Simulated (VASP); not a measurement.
## A VASP study of La2O3 (PBE + D3(BJ)): structure first, properties next

What structure and properties does PBE + D3(BJ) give La2O3, and how near are they to the measured ones? The steps: full relaxation (PBE + D3(BJ)), density, ELF and potential (PBE + D3(BJ)), band structure (PBE + D3(BJ)), total and projected DOS (PBE + D3(BJ)), core-level energies (PBE + D3(BJ)), independent-particle dielectric function (PBE + D3(BJ)) and electric field gradients (PBE + D3(BJ)). The start is a computed cell from the Materials Project.

Method: PBE with D3(BJ); plane waves and PAW (La, O), in VASP 6.6.1.

The experiments to compare with:

“Electronic Percolation Threshold of Self-Standing Ag-LaCoO3 Porous Electrodes for Practical Applications” (2019, pmc:6696329) reports for La2O3, P-3m1 lanthanum oxide, by powder XRD (commercial precursor powder): lattice constant a 0.3937 nm [mixed-phase precursor powder, partly converted to La(OH)3; paper miscalls the phase …]; lattice constant c 0.6132 nm [mixed-phase precursor powder, partly converted to La(OH)3; paper miscalls the phase …].

### 1. Set-up

Before any relaxation, the start is as follows. It takes space group P-3m1 (No. 164, trigonal). The conventional cell has a = 3.931 Å, b = 3.931 Å, c = 6.112 Å, α = 90.00°, β = 90.00°, γ = 120.00°. Nearest to La lie 7 O at 2.36 to 2.72 Å. Nearest to O lie 4 La at 2.36 to 2.44 Å. Nearest to O lie 6 La at 2.72 Å. Farther neighbours and most contacts between anions are not listed.

Coordinates:

```xyz
5
Lattice="3.9308 0.0000 0.0000 -1.9654 3.4042 0.0000 0.0000 0.0000 6.1120" Properties=species:S:1:pos:R:3 pbc="T T T"
La    1.9654    1.1347    4.6070
La    0.0000    2.2694    1.5050
O     1.9654    1.1347    2.1643
O     0.0000    2.2694    3.9477
O     0.0000    0.0000    0.0000
```

### 2. Full relaxation (PBE + D3(BJ))

Properties are meant for the cell that this level of theory prefers, so cell and atoms are relaxed first (ISIF = 3) until forces and stress are small; EDIFFG sets the threshold. PBE, the usual starting point, adds the gradient of the density. A dispersion term adds the long-range attraction that semilocal functionals lack. D3 with Becke-Johnson damping keeps a finite attraction at short range.

Contents of INCAR:

```
SYSTEM = La2O3
PREC = Accurate
ENCUT = 520
EDIFF = 1E-06
NELM = 100
ISMEAR = 0
SIGMA = 0.05
LREAL = .FALSE.
ALGO = Normal
GGA = PE
IVDW = 12
NBANDS = 26
LASPH = .TRUE.
LORBIT = 11
LWAVE = .FALSE.
LCHARG = .FALSE.
KPAR = 4
IBRION = 2
NSW = 60
ISIF = 3
EDIFFG = -0.01
```

Contents of POSCAR:

```
La2O3
1.0
    3.9307778780      0.0000000000      0.0000000000
   -1.9653889390      3.4041534990      0.0000000000
    0.0000000000      0.0000000000      6.1119535200
La O
2 3
Direct
    0.6666666700      0.3333333300      0.7537643200
    0.3333333300      0.6666666700      0.2462356800
    0.6666666700      0.3333333300      0.3541093500
    0.3333333300      0.6666666700      0.6458906500
    0.0000000000      0.0000000000      0.0000000000
```

Contents of KPOINTS:

```
Automatic mesh
0
Gamma
8 8 5
0 0 0
```

The projector-augmented-wave data sets are La and O (PBE family, release 64).

Started as:

```console
> mpirun -np 4 vasp_std
```

The log of the run:

```text
[banner, memory and clock lines left out]
running    4 mpi-ranks, on    1 nodes
 distrk:  each k-point on    1 cores,    4 groups
 distr:  one band on    1 cores,    1 groups

 POSCAR found type information on POSCAR LaO
 POSCAR found :  2 types and       5 ions
 LDA part: xc-table for (Slater+PW92), standard interpolation
 POSCAR, INCAR and KPOINTS ok, starting setup
 FFT: planning ... GRIDC
 FFT: planning ... GRID_SOFT
 FFT: planning ... GRID
 WAVECAR not read
 entering main loop
       N       E                     dE             d eps       ncg     rms          rms(c)
DAV:   1     0.474852758082E+03    0.47485E+03   -0.15758E+04  2152   0.237E+03
DAV:   2     0.907981254997E+02   -0.38405E+03   -0.37387E+03  2912   0.381E+02
DAV:   3    -0.300618899403E+02   -0.12086E+03   -0.11796E+03  3610   0.203E+02
DAV:   4    -0.464959942997E+02   -0.16434E+02   -0.16406E+02  3576   0.811E+01
DAV:   5    -0.474865736561E+02   -0.99058E+00   -0.98993E+00  3600   0.233E+01    0.149E+01
DAV:   6    -0.418435161864E+02    0.56431E+01   -0.50526E+01  3304   0.408E+01    0.754E+00
DAV:   7    -0.418191379129E+02    0.24378E-01   -0.54691E+00  4048   0.229E+01    0.348E+00
DAV:   8    -0.418162875315E+02    0.28504E-02   -0.53538E-01  3648   0.608E+00    0.124E+00
DAV:   9    -0.418137766519E+02    0.25109E-02   -0.85514E-02  3704   0.236E+00    0.367E-01
DAV:  10    -0.418162780948E+02   -0.25014E-02   -0.31992E-02  3576   0.119E+00    0.182E-01
DAV:  11    -0.418172573574E+02   -0.97926E-03   -0.10058E-02  3632   0.744E-01    0.131E-01
DAV:  12    -0.418174224009E+02   -0.16504E-03   -0.24393E-03  3320   0.349E-01    0.600E-02
DAV:  13    -0.418174482119E+02   -0.25811E-04   -0.11441E-03  3632   0.224E-01    0.213E-02
DAV:  14    -0.418174565790E+02   -0.83672E-05   -0.14388E-04  3488   0.959E-02    0.113E-02
DAV:  15    -0.418174548779E+02    0.17011E-05   -0.33521E-05  3656   0.414E-02    0.323E-03
DAV:  16    -0.418174548555E+02    0.22435E-07   -0.29414E-06  2496   0.146E-02
   1 F= -.43110589E+02 E0= -.43110589E+02  d E =-.431106E+02
 curvature:   0.00 expect dE= 0.000E+00 dE for cont linesearch  0.000E+00
 trial: gam= 0.00000 g(F)=  0.104E-04 g(S)=  0.832E-02 ort = 0.000E+00 (trialstep = 0.100E+01)
 search vector abs. value=  0.833E-02
 bond charge predicted
       N       E                     dE             d eps       ncg     rms          rms(c)
DAV:   1    -0.418505927312E+02   -0.33138E-01   -0.16657E+00  3356   0.109E+01    0.161E+00
DAV:   2    -0.418042867467E+02    0.46306E-01   -0.22053E-01  3362   0.321E+00    0.454E-01
DAV:   3    -0.417974641800E+02    0.68226E-02   -0.23181E-02  3416   0.189E+00    0.186E-01
DAV:   4    -0.417963720334E+02    0.10921E-02   -0.79112E-03  3486   0.946E-01    0.550E-02
DAV:   5    -0.417964231040E+02   -0.51071E-04   -0.11020E-03  3904   0.296E-01    0.319E-02
DAV:   6    -0.417964540661E+02   -0.30962E-04   -0.86048E-05  3790   0.767E-02    0.237E-02
DAV:   7    -0.417964885455E+02   -0.34479E-04   -0.41694E-05  3972   0.815E-02    0.567E-03
DAV:   8    -0.417964884996E+02    0.45896E-07   -0.12675E-05  3422   0.327E-02    0.453E-03
DAV:   9    -0.417964899038E+02   -0.14042E-05   -0.24639E-06  2226   0.203E-02    0.128E-03
DAV:  10    -0.417964900473E+02   -0.14351E-06   -0.14277E-06  1832   0.133E-02
   2 F= -.43110485E+02 E0= -.43110485E+02  d E =0.103579E-03
[...]
3 F= -.43112663E+02 E0= -.43112663E+02  d E =-.207390E-02
 curvature:  -0.25 expect dE=-0.723E-04 dE for cont linesearch -0.383E-07
 trial: gam= 0.03969 g(F)=  0.294E-03 g(S)=  0.443E-06 ort =-0.360E-04 (trialstep = 0.899E+00)
 search vector abs. value=  0.305E-03
 bond charge predicted
       N       E                     dE             d eps       ncg     rms          rms(c)
DAV:   1    -0.418085741038E+02    0.67944E-03   -0.28432E-02  2758   0.122E+00    0.643E-02
DAV:   2    -0.418087687188E+02   -0.19462E-03   -0.29586E-03  3520   0.533E-01    0.353E-02
DAV:   3    -0.418087619585E+02    0.67604E-05   -0.20977E-04  3756   0.136E-01    0.196E-02
DAV:   4    -0.418087598751E+02    0.20834E-05   -0.36135E-05  3536   0.505E-02    0.899E-03
DAV:   5    -0.418087614308E+02   -0.15558E-05   -0.12833E-05  3798   0.261E-02    0.518E-03
DAV:   6    -0.418087619576E+02   -0.52679E-06   -0.17576E-06  1904   0.121E-02
   4 F= -.43112808E+02 E0= -.43112808E+02  d E =-.145476E-03
 trial-energy change:   -0.000145  1 .order   -0.000144   -0.000264   -0.000025
 step:   0.9939(harm=  0.9939)  dis= 0.00264  next Energy=   -43.112808 (dE=-0.146E-03)
 reached required accuracy - stopping structural energy minimisation
```

Elapsed: 80 s, on 4 MPI ranks of AMD EPYC 7R43, shared host; peak memory 0.93 GiB; 5.3 min of CPU time.

Lines that name or quote the potential files are left out of all logs, and their timing lines are given in words.

From OUTCAR (step 2):

```text
ion  position               nearest neighbor table
   1  0.667  0.333  0.754-   4 2.36   4 2.36   4 2.36   3 2.44   5 2.72   5 2.72   5 2.72
   2  0.333  0.667  0.246-   3 2.36   3 2.36   3 2.36   4 2.44   5 2.72   5 2.72   5 2.72
   3  0.667  0.333  0.354-   2 2.36   2 2.36   2 2.36   1 2.44
   4  0.333  0.667  0.646-   1 2.36   1 2.36   1 2.36   2 2.44
   5  0.000  0.000  0.000-   1 2.72   2 2.72   1 2.72   2 2.72   1 2.72   2 2.72

  LATTYP: Found a hexagonal cell.
 ALAT       =     3.9307778780
 C/A-ratio  =     1.5548966921

 Subroutine GETGRP returns: Found 12 space group operations
 (whereof 12 operations were pure point group operations)

The static configuration has the point symmetry D_3d.

 Found     40 irreducible k-points:

   k-points           NKPTS =     40   k-points in BZ     NKDIM =     40   number of bands    NBANDS=     26

   dimension x,y,z NGX =    30 NGY =   30 NGZ =   48
   dimension x,y,z NGXF=    60 NGYF=   60 NGZF=   96

   ENCUT  =  520.0 eV  38.22 Ry    6.18 a.u.   7.31  7.31 11.36*2*pi/ulx,y,z

   NELECT =      40.0000    total number of electrons

 k-points in reciprocal lattice and weights: Automatic mesh
   0.00000000  0.00000000  0.00000000       0.003
   0.12500000  0.00000000  0.00000000       0.019
   0.25000000  0.00000000  0.00000000       0.019
   0.37500000  0.00000000  0.00000000       0.019
   0.50000000  0.00000000  0.00000000       0.009
   0.12500000  0.12500000  0.00000000       0.019
   0.25000000  0.12500000  0.00000000       0.038
   0.37500000  0.12500000  0.00000000       0.038
   0.25000000  0.25000000  0.00000000       0.019
[...]
0.25000000  0.25000000  0.40000000       0.038
   0.37500000  0.25000000  0.40000000       0.038

 Edisp (eV)   -1.30341

 average (electrostatic) potential at core
       1 -94.8274       2 -94.8274       3 -66.9941       4 -66.9941       5 -66.5001

 E-fermi :   6.2933

 k-point     1 :       0.0000    0.0000    0.0000
  band No.  band energies     occupation
    ...
     16       3.9627      2.00000
     17       4.3834      2.00000
     18       5.6667      2.00000
     19       5.6667      2.00000
     20       5.9367      2.00000
     21      10.4040      0.00000
     22      10.6729      0.00000
     23      10.6729      0.00000
     24      11.2759      0.00000
     25      11.4724      0.00000
    ...

 k-point     2 :       0.1250    0.0000    0.0000
  band No.  band energies     occupation
    ...
     16       4.0250      2.00000
     17       4.7825      2.00000
     18       5.4475      2.00000
     19       5.6559      2.00000
     20       5.8790      2.00000
     21      10.5058      0.00000
     22      10.6886      0.00000
     23      10.7858      0.00000
     24      11.3057      0.00000
     25      11.4187      0.00000
    ...

 k-point     3 :       0.2500    0.0000    0.0000
  band No.  band energies     occupation
    ...
     16       4.4165      2.00000
     17       5.0685      2.00000
     18       5.1678      2.00000
     19       5.6778      2.00000
     20       5.8238      2.00000
     21      10.2830      0.00000
     22      10.7655      0.00000
     23      11.0317      0.00000
     24      11.3623      0.00000
     25      11.3736      0.00000
    ...

 Edisp (eV)   -1.30405

  Total       0.00401     0.00401    -0.01821     0.00000    -0.00000     0.00000
  in kB       0.07924     0.07924    -0.35957     0.00000    -0.00000     0.00000
  external pressure =       -0.07 kB  Pullay stress =        0.00 kB

  energy-cutoff  :      520.00
  volume of cell :       81.13
      direct lattice vectors                 reciprocal lattice vectors
     3.918928467 -0.000000000 -0.000000000     0.255171792  0.147323503 -0.000000000
    -1.959464234  3.393891608 -0.000000000    -0.000000000  0.294647006 -0.000000000
     0.000000000  0.000000000  6.099455989     0.000000000  0.000000000  0.163949048

 POSITION                                       TOTAL-FORCE (eV/Angst)
 -----------------------------------------------------------------------------------
      1.95946      1.13130      4.59993         0.000000      0.000000      0.005683
     -0.00000      2.26259      1.49953        -0.000000     -0.000000     -0.005683
      1.95946      1.13130      2.15975        -0.000000     -0.000000     -0.007507
     -0.00000      2.26259      3.93970         0.000000      0.000000      0.007507
      3.91893      0.00000      6.09946         0.000000      0.000000     -0.000000
 -----------------------------------------------------------------------------------
    total drift:                                0.000000      0.000000     -0.000000

  FREE ENERGIE OF THE ION-ELECTRON SYSTEM (eV)
  ---------------------------------------------------
  free  energy   TOTEN  =       -43.1128080710 eV

  energy  without entropy=      -43.1128080710  energy(sigma->0) =      -43.11280807

 reached required accuracy - stopping structural energy minimisation

 total charge
# of ion       s       p       d       f       tot
--------------------------------------------------
    1        2.020   5.698   0.652   0.247   8.617
    2        2.020   5.698   0.652   0.247   8.617
    3        1.570   3.468   0.000   0.000   5.038
    4        1.570   3.468   0.000   0.000   5.038
    5        1.557   3.384   0.000   0.000   4.941
--------------------------------------------------
tot          8.737  21.717   1.303   0.495  32.252

[... 3 further parts left out ...]
```

CONTCAR:

```
La2O3
   1.00000000000000
     3.9189284671347875   -0.0000000000000000   -0.0000000000000000
    -1.9594642335673937    3.3938916081706831   -0.0000000000000000
     0.0000000000000000    0.0000000000000000    6.0994559889088196
  La              O
     2     3
Direct
     0.6666666699999979    0.3333333300000021    0.7541538505214168
     0.3333333300000021    0.6666666699999979    0.2458461494785832
     0.6666666699999979    0.3333333300000021    0.3540896943664404
     0.3333333300000021    0.6666666699999979    0.6459103056335597
     1.0000000000000000    0.0000000000000000    1.0000000000000000
```

The gap is read on the k-mesh alone, so it is an upper bound where the band edges lie off the mesh. The run keeps the 12 symmetry operations of its start, so it cannot find a distortion of lower symmetry.

Step by step:

| step | energy less that of the first step (eV) | largest force (eV/Å) | pressure (GPa) | volume (Å³) |
| --- | --- | --- | --- | --- |
| 1 | 0.0000 | 0.0104 | -1.04 | 81.78 |
| 2 | 0.0001 | 0.1136 | 1.09 | 80.54 |
| 3 | -0.0021 | 0.0551 | 0.00 | 81.16 |
| 4 | -0.0022 | 0.0075 | -0.01 | 81.13 |

| conventional cell, symmetrised | before | after | change |
| --- | --- | --- | --- |
| a (Å) | 3.931 | 3.919 | -0.3 % |
| b (Å) | 3.931 | 3.919 | -0.3 % |
| c (Å) | 6.112 | 6.099 | -0.2 % |
| volume (Å³/atom) | 16.36 | 16.23 | -0.8 % |

The relaxed structure:

```
La O
1.0
     3.91893    0.00000    0.00000
    -1.95946    3.39389    0.00000
     0.00000    0.00000    6.09946
La O
2 3
Cartesian
  1.9595 1.1313 4.5999
  0.0000 2.2626 1.4995
  1.9595 1.1313 2.1598
  0.0000 2.2626 3.9397
  0.0000 0.0000 0.0000
```

This step gave:

| Item | Value |
| --- | --- |
| electrons | 40 |
| bands | 26 |
| irreducible k points | 40 |
| symmetry operations | 12 |
| free energy (TOTEN) | -43.11 eV |
| Fermi energy | 6.293 eV |
| pressure | -0.006703 GPa |
| metallic | no |
| valence top at k | 0.25, 0.25, 0.4 |
| conduction bottom at k | 0.5, 0, 0 |
| least direct gap at k | 0.375, 0.25, 0 |
| SCF cycles over all ionic steps | 40 |
| gap on the k-mesh | 3.899 eV |
| least direct gap on the k-mesh | 4.07 eV |

It ends with a largest force of 0.008 eV/Å and a pressure of -0.01 GPa.

(Part 1 of 5 ends here.)

[Lines on the potential files, build, host, timing and source positions are cut from VASP's logs without a mark.]

[Logs are printed without paths, hosts, clocks, repeated set-up lines and the standing remarks that a program may print on its own settings, such as how far it seeks lower states.]

[Hosts, paths, dates, database ids (printed as entryN), source tags and the programs' standing remarks are cut or masked in the printed files.]

[A measured line is paired with the nearest computed mode of its activity, which favours agreement.]

[In band tables of VASP the shares of atoms and orbitals are scaled to a sum of 1 inside the atoms' spheres.]
